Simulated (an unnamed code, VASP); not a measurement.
# TaSe2: VASP beside the unnamed code

Aim: how closely do two programs agree when they are given the same cell, functional and k mesh? The structure shown is the end of the VASP relaxation below.

Program: the unnamed code. Level of theory: plane waves, with VASP 6.6.1 beside it; single point at LDA and band structure at LDA. Results are calculated unless marked as measured.

### Step 1. Starting point

The cell holds 3 atoms: 2 Se and 1 Ta. Its edges and angles: a = 3.440 Å, b = 3.440 Å, c = 18.328 Å, α = 90.0°, β = 90.0°, γ = 59.6°. It derives from TaSe2. As first built, before any earlier steps moved the atoms (in the runner's words): kind sheets cut from a layered crystal; sheets 1. Vacuum lies along c.

### Step 2. VASP: relaxation, LDA

This run makes the geometry at which the two programs are then compared.

Lines of VASP's logs that name or quote its potential files are left out.

INCAR

```
SYSTEM = TaSe2
PREC = Normal
ENCUT = 300
EDIFF = 1E-05
NELM = 120
ISMEAR = 0
SIGMA = 0.05
LREAL = .FALSE.
ALGO = Fast
GGA = CA
NBANDS = 16
ISPIN = 2
MAGMOM = 0.6 0.6 0.6
LMAXMIX = 4
LORBIT = 11
LWAVE = .FALSE.
LCHARG = .FALSE.
KPAR = 2
IBRION = 2
NSW = 40
ISIF = 2
EDIFFG = -0.03
POTIM = 0.4
MAXMIX = 40
IDIPOL = 3
LDIPOL = .TRUE.
DIPOL = 0.5 0.5 0.5
```

POSCAR

```
TaSe2
1.0
    3.4403539430      0.0000000000      0.0000000000
    1.7394764750      2.9682076820      0.0000000000
    0.0000000000      0.0000000000     18.3283883400
Se Ta
2 1
Direct
    0.8340000000      0.8340000000      0.5907987180
    0.8340000000      0.8340000000      0.4092012820
    0.5000000000      0.5000000000      0.5000000000
```

KPOINTS

```
Automatic mesh
0
Gamma
8 8 1
0 0 0
```

PAW data sets: Se and Ta (LDA family, release 64).

Started as:

```bash
> mpirun -np 2 vasp_std
```

Numbers of over 12 decimals in the logs are rounded to 6 here.

The program printed:

```text
[banner, memory and clock lines left out]
running    2 mpi-ranks, on    1 nodes
 distrk:  each k-point on    1 cores,    2 groups
 distr:  one band on    1 cores,    1 groups

 POSCAR found type information on POSCAR SeTa
 POSCAR found :  2 types and       3 ions
 LDA part: xc-table for (Slater(with rela. corr.)+CA(PZ))
 , standard interpolation
 POSCAR, INCAR and KPOINTS ok, starting setup
 FFT: planning ... GRIDC
 FFT: planning ... GRID_SOFT
 FFT: planning ... GRID
 WAVECAR not read
 entering main loop
       N       E                     dE             d eps       ncg     rms          rms(c)
DAV:   1     0.793245041457E+02    0.79325E+02   -0.42121E+03  1344   0.492E+02
DAV:   2    -0.157542116784E+02   -0.95079E+02   -0.87571E+02  1992   0.128E+02
DAV:   3    -0.244519912583E+02   -0.86978E+01   -0.85514E+01  1920   0.456E+01
DAV:   4    -0.246036610662E+02   -0.15167E+00   -0.15150E+00  1648   0.716E+00
DAV:   5    -0.246067938140E+02   -0.31327E-02   -0.31326E-02  1832   0.945E-01    0.165E+01
RMM:   6    -0.235635518991E+02    0.10432E+01   -0.18345E+00  1344   0.569E+00    0.774E+00
RMM:   7    -0.234441448420E+02    0.11941E+00   -0.53426E-01  1344   0.322E+00    0.254E+00
RMM:   8    -0.234506189251E+02   -0.64741E-02   -0.12137E-01  1344   0.170E+00    0.801E-01
RMM:   9    -0.234614390981E+02   -0.10820E-01   -0.13337E-02  1346   0.632E-01    0.683E-01
RMM:  10    -0.234767332835E+02   -0.15294E-01   -0.48232E-03  1347   0.341E-01    0.580E-01
RMM:  11    -0.234930434246E+02   -0.16310E-01   -0.21139E-03  1344   0.223E-01    0.498E-01
RMM:  12    -0.235097805683E+02   -0.16737E-01   -0.51309E-03  1345   0.302E-01    0.295E-01
RMM:  13    -0.235134657130E+02   -0.36851E-02   -0.11354E-03  1344   0.150E-01    0.150E-01
RMM:  14    -0.235158380129E+02   -0.23723E-02   -0.63865E-04  1344   0.102E-01    0.868E-02
RMM:  15    -0.235167950531E+02   -0.95704E-03   -0.22596E-04  1346   0.606E-02    0.537E-02
RMM:  16    -0.235172396785E+02   -0.44463E-03   -0.10135E-04  1277   0.413E-02    0.274E-02
RMM:  17    -0.235173869330E+02   -0.14725E-03   -0.29141E-05  1124   0.228E-02    0.193E-02
RMM:  18    -0.235176525389E+02   -0.26561E-03   -0.54285E-05  1222   0.288E-02    0.125E-02
RMM:  19    -0.235177521963E+02   -0.99657E-04   -0.14582E-05  1027   0.142E-02    0.542E-03
RMM:  20    -0.235178295644E+02   -0.77368E-04   -0.79460E-06   964   0.100E-02    0.305E-03
RMM:  21    -0.235179087099E+02   -0.79145E-04   -0.12600E-05   967   0.113E-02    0.244E-03
RMM:  22    -0.235179320424E+02   -0.23332E-04   -0.34782E-06   769   0.601E-03    0.133E-03
RMM:  23    -0.235179385061E+02   -0.64637E-05   -0.98177E-07   686   0.394E-03
   1 F= -.23517939E+02 E0= -.23515429E+02  d E =-.235179E+02  mag=     0.0008
 curvature:   0.00 expect dE= 0.000E+00 dE for cont linesearch  0.000E+00
 trial: gam= 0.00000 g(F)=  0.553E-02 g(S)=  0.000E+00 ort = 0.000E+00 (trialstep = 0.100E+01)
 search vector abs. value=  0.553E-02
 bond charge predicted
       N       E                     dE             d eps       ncg     rms          rms(c)
DAV:   1    -0.235211720967E+02   -0.32401E-02   -0.18246E-01  1752   0.218E+00    0.274E-01
RMM:   2    -0.235214240547E+02   -0.25196E-03   -0.73402E-03  1344   0.460E-01    0.972E-02
RMM:   3    -0.235217051114E+02   -0.28106E-03   -0.76498E-04  1344   0.168E-01    0.462E-02
RMM:   4    -0.235216565268E+02    0.48585E-04   -0.15676E-04  1351   0.756E-02    0.369E-02
RMM:   5    -0.235216897422E+02   -0.33215E-04   -0.63276E-05  1328   0.447E-02    0.182E-02
RMM:   6    -0.235217059043E+02   -0.16162E-04   -0.18566E-05  1021   0.226E-02    0.902E-03
RMM:   7    -0.235217153452E+02   -0.94409E-05   -0.12379E-05  1006   0.163E-02
   2 F= -.23521715E+02 E0= -.23519148E+02  d E =-.377684E-02  mag=     0.0032
 trial-energy change:   -0.003777  1 .order   -0.003752   -0.005528   -0.001975
 step:   1.5559(harm=  1.5559)  dis= 0.01536  next Energy=   -23.522239 (dE=-0.430E-02)
 bond charge predicted
       N       E                     dE             d eps       ncg     rms          rms(c)
DAV:   1    -0.235221037332E+02   -0.39783E-03   -0.56461E-02  1400   0.121E+00    0.152E-01
RMM:   2    -0.235222359050E+02   -0.13217E-03   -0.20906E-03  1344   0.247E-01    0.217E-02
RMM:   3    -0.235222663857E+02   -0.30481E-04   -0.22169E-04  1340   0.898E-02    0.461E-03
RMM:   4    -0.235222705362E+02   -0.41505E-05   -0.44799E-05  1189   0.403E-02
   3 F= -.23522271E+02 E0= -.23519656E+02  d E =-.433203E-02  mag=     0.0022
 curvature:  -0.78 expect dE=-0.402E-05 dE for cont linesearch -0.123E-05
 trial: gam= 0.00000 g(F)=  0.517E-05 g(S)=  0.000E+00 ort =-0.935E-04 (trialstep = 0.111E+01)
 search vector abs. value=  0.517E-05
 reached required accuracy - stopping structural energy minimisation
```

OUTCAR, selected parts (step 2):

```text
ion  position               nearest neighbor table
   1  0.834  0.834  0.591-   3 2.58   3 2.58   3 2.60
   2  0.834  0.834  0.409-   3 2.58   3 2.58   3 2.60
   3  0.500  0.500  0.500-   1 2.58   2 2.58   1 2.58   2 2.58   1 2.60   2 2.60

  LATTYP: Found a base centered orthorhombic cell.
 ALAT       =     3.4210000007
 B/A-ratio  =     1.7451037705
 C/A-ratio  =     5.3576113231

 Subroutine GETGRP returns: Found  4 space group operations
 (whereof  4 operations were pure point group operations)

The static configuration has the point symmetry C_2v.

 Found     21 irreducible k-points:

   k-points           NKPTS =     21   k-points in BZ     NKDIM =     21   number of bands    NBANDS=     16

   dimension x,y,z NGX =    16 NGY =   16 NGZ =   80
   dimension x,y,z NGXF=    32 NGYF=   32 NGZF=  160

   ENCUT  =  300.0 eV  22.05 Ry    4.70 a.u.   4.86  4.86 25.88*2*pi/ulx,y,z

   NELECT =      17.0000    total number of electrons

 k-points in reciprocal lattice and weights: Automatic mesh
   0.00000000  0.00000000  0.00000000       0.016
   0.12500000 -0.00000000  0.00000000       0.062
   0.25000000 -0.00000000  0.00000000       0.062
   0.37500000 -0.00000000  0.00000000       0.062
   0.50000000 -0.00000000  0.00000000       0.031
   0.12500000  0.12500000  0.00000000       0.031
   0.25000000  0.12500000  0.00000000       0.062
   0.37500000  0.12500000  0.00000000       0.062
   0.50000000  0.12500000  0.00000000       0.062
[...]
-0.37500000  0.37500000  0.00000000       0.031
   0.50000000  0.50000000  0.00000000       0.016

 dipolmoment           0.000000      0.000000      0.000000 electrons x Angstroem

 average (electrostatic) potential at core
       1 -66.1187       2 -66.1187       3 -44.3253

 E-fermi :  -2.2490

 spin component 1
 k-point     1 :       0.0000    0.0000    0.0000
  band No.  band energies     occupation
    ...
      4      -4.2917      1.00000
      5      -4.2191      1.00000
      6      -3.7565      1.00000
      7      -3.1558      1.00000
      8      -3.0929      1.00000
      9      -1.5225      0.00000
     10       1.0386      0.00000
     11       1.0614      0.00000
     12       1.1738      0.00000
     13       1.2549      0.00000
    ...

 k-point     2 :       0.1250   -0.0000    0.0000
  band No.  band energies     occupation
    ...
      4      -4.9117      1.00000
      5      -4.2792      1.00000
      6      -4.0898      1.00000
      7      -3.4884      1.00000
      8      -3.0672      1.00000
      9      -1.6900      0.00000
     10       0.6770      0.00000
     11       0.7933      0.00000
     12       0.9921      0.00000
     13       1.4585      0.00000
    ...

 k-point     3 :       0.2500   -0.0000    0.0000
  band No.  band energies     occupation
    ...
      5      -5.2599      1.00000
      6      -4.1349      1.00000
      7      -3.6562      1.00000
      8      -3.3750      1.00000
      9      -2.3261      0.98539
     10       0.5153      0.00000
     11       0.7079      0.00000
     12       1.0749      0.00000
     13       2.1938      0.00000
     14       3.7100      0.00000
    ...

 k-point     4 :       0.3750   -0.0000    0.0000
  band No.  band energies     occupation
    ...
      5      -6.0135      1.00000
      6      -4.6345      1.00000
      7      -3.6193      1.00000
      8      -3.2688      1.00000
      9      -2.7085      1.00000
     10       0.7494      0.00000
     11       0.9018      0.00000
     12       1.6795      0.00000
     13       2.6759      0.00000
     14       3.4909      0.00000
    ...

 k-point     5 :       0.5000   -0.0000    0.0000
  band No.  band energies     occupation
    ...
      5      -5.8570      1.00000
      6      -4.8150      1.00000
      7      -3.6824      1.00000
      8      -3.1360      1.00000
      9      -2.5658      1.00000
     10       0.9022      0.00000
     11       1.2554      0.00000
     12       1.9077      0.00000
     13       2.4768      0.00000
     14       2.8192      0.00000
    ...

 k-point     6 :       0.1250    0.1250    0.0000
  band No.  band energies     occupation
    ...
      4      -4.9501      1.00000
      5      -4.3005      1.00000
      6      -4.0367      1.00000
      7      -3.4332      1.00000
      8      -3.0919      1.00000
      9      -1.7023      0.00000
     10       0.6346      0.00000
     11       0.7974      0.00000
     12       1.0511      0.00000
     13       1.4698      0.00000
    ...

  Total       -1.2404512     -1.0941228     -0.0461919     -0.1248460      0.0000000      0.0000000
  in kB      -10.6186326     -9.3660173     -0.3954163     -1.0687188      0.0000000      0.0000000
  external PRESSURE =      -6.7933554 kB  Pullay stress =       0.0000000 kB

  energy-cutoff  :      300.00
  volume of cell :      187.16
      direct lattice vectors                 reciprocal lattice vectors
     3.440353943  0.000000000  0.000000000     0.290667767 -0.170341768  0.000000000
     1.739476475  2.968207682  0.000000000     0.000000000  0.336903649  0.000000000
     0.000000000  0.000000000 18.328388340     0.000000000  0.000000000  0.054560171

 POSITION                                       TOTAL-FORCE (eV/Angst)
 -----------------------------------------------------------------------------------
      4.31761      2.47413     10.81303         0.003930      0.002252      0.002317
      4.31761      2.47413      7.51536         0.003930      0.002252     -0.002317
      2.59466      1.48682      9.16419        -0.007861     -0.004504      0.000000
 -----------------------------------------------------------------------------------
    total drift:                               -0.001615     -0.000925     -0.000000

  FREE ENERGIE OF THE ION-ELECTRON SYSTEM (eV)
  ---------------------------------------------------
  free  energy   TOTEN  =       -23.5222705362 eV

  energy  without entropy=      -23.5170418289  energy(sigma->0) =      -23.51965618

 reached required accuracy - stopping structural energy minimisation

 vacuum level on the upper side and lower side of the slab         3.430         3.430

 total charge
# of ion       s       p       d       tot
------------------------------------------
    1        1.472   2.379   0.054   3.905
    2        1.472   2.379   0.054   3.905
    3        0.550   0.748   3.349   4.647
--------------------------------------------------
tot          3.495   5.506   3.457  12.457

 magnetization (x)
# of ion       s       p       d       tot
------------------------------------------
    1        0.000   0.000   0.000   0.000
    2        0.000   0.000   0.000   0.000
    3        0.000   0.000   0.001   0.001
--------------------------------------------------
tot          0.000   0.000   0.001   0.001

[... 6 further parts left out ...]
```

CONTCAR:

```
TaSe2
   1.00000000000000
     3.4403539429999999    0.0000000000000000    0.0000000000000000
     1.7394764750000000    2.9682076820000001    0.0000000000000000
     0.0000000000000000    0.0000000000000000   18.3283883400000001
  Se              Ta
     2     1
Direct
     0.8335419147023364    0.8335419147023364    0.5899608599902129
     0.8335419147023364    0.8335419147023364    0.4100391400097871
     0.5009161705953336    0.5009161705953336    0.5000000000000000
```

The data set Ta keeps the semicore shell frozen, which is cheaper and a little less accurate. The run keeps the 4 symmetry operations of its start, so it cannot find a distortion of lower symmetry.

(Continued in part 2 of 3.)

[Lines on the potential files, build, host, timing and source positions are cut from VASP's logs without a mark.]

[Logs are printed without paths, hosts, clocks, repeated set-up lines and the standing remarks that a program may print on its own settings, such as how far it seeks lower states.]

[Hosts, paths, dates, database ids (printed as entryN), source tags and the programs' standing remarks are cut or masked in the printed files.]
